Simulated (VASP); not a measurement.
Write the native input for VASP 6.6.1 that does the following.

```yaml
Task: relaxation of the atoms
Functional: PBE
Dispersion: TS
Potentials_or_basis: VASP PAW PBE potentials, release 64 (Au, Be)
Cutoff: 520 eV
k_mesh: 9 × 9 × 1
Occupations: gaussian, width 0.05 eV
Spin: no spin polarisation
Dipole_correction: yes
Atoms_held_fixed_from_0: "[0, 6, 1, 2]"
Further_INCAR_settings: ALGO = Normal; EDIFF = 1e-06; IBRION = 2; EDIFFG = -0.01; NSW = 40
```

The structure of BeAu2 lies in POSCAR:

```
BeAu2
1.0
    2.9187039346      0.0000000000      0.0000000000
    0.0000000000      2.9187039346      0.0000000000
    0.0000000000      0.0000000000     27.9630686327
Au Be
6 3
Selective dynamics
Direct
    0.0000000000      0.0000000000      0.2682109070  F F F
    0.0000000000      0.0000000000      0.3706166281  F F F
    0.5000000000      0.5000000000      0.4487971395  F F F
    0.5000000000      0.5000000000      0.5512028605  T T T
    0.0000000000      0.0000000000      0.6293833719  T T T
    0.0000000000      0.0000000000      0.7317890930  T T T
    0.5000000000      0.5000000000      0.3194137675  F F F
    0.0000000000      0.0000000000      0.5000000000  T T T
    0.5000000000      0.5000000000      0.6805862325  T T T
```

The cell isn't the ideal one: the (0 0 1) slab of BeAu2, cut from the database cell, not relaxed.

One way to write it, as run:

INCAR

```
PREC     = Accurate       # precision mode
ENCUT    = 520            # plane-wave cutoff, eV
EDIFF    = 1E-6           # SCF threshold, eV
ISMEAR   = 0              # smearing method
SIGMA    = 0.05           # smearing width, eV
LREAL    = F              # projectors in reciprocal space
LASPH    = T              # aspherical terms in the spheres
NELM     = 100            # most SCF steps
ALGO     = Normal         # electronic algorithm
ISIF     = 2              # what is computed and relaxed
LWAVE    = F              # write WAVECAR
LCHARG   = F              # write CHGCAR
LDIPOL   = T            
IDIPOL   = 3            
DIPOL    = 0.5 0.5 0.500
GGA      = PE             # functional
IVDW     = 2              # dispersion correction
IBRION   = 2              # ionic algorithm
NSW      = 40             # ionic steps
EDIFFG   = -0.01          # ionic threshold
```

KPOINTS

```
Automatic mesh
0
Gamma
  9 9 1
```

Potentials or basis: VASP PAW PBE potentials, release 64 (Au, Be).

Command:

```sh
$ cat potpaw_PBE.64/Au/POTCAR potpaw_PBE.64/Be/POTCAR > POTCAR
$ mpirun -np 1 vasp_std > vasp.out
```

Results of the run:

The energy gained by relaxing is 1.7 meV/atom, the ionic steps are 16 and the band gap on the k mesh is none (metal or under the smearing width). The hirshfeld charges are Au +0.06, +0.07; Be -0.12, -0.13 e and the dispersion energy per atom is -0.355 eV.

Caveat: atom-pairwise D2, TS and ULG terms overbind metals.

Run time: 30 min on 1 thread of Intel(R) Xeon(R) Platinum 8488C (Sapphire Rapids) (shared host), peak memory 0.42 GiB.
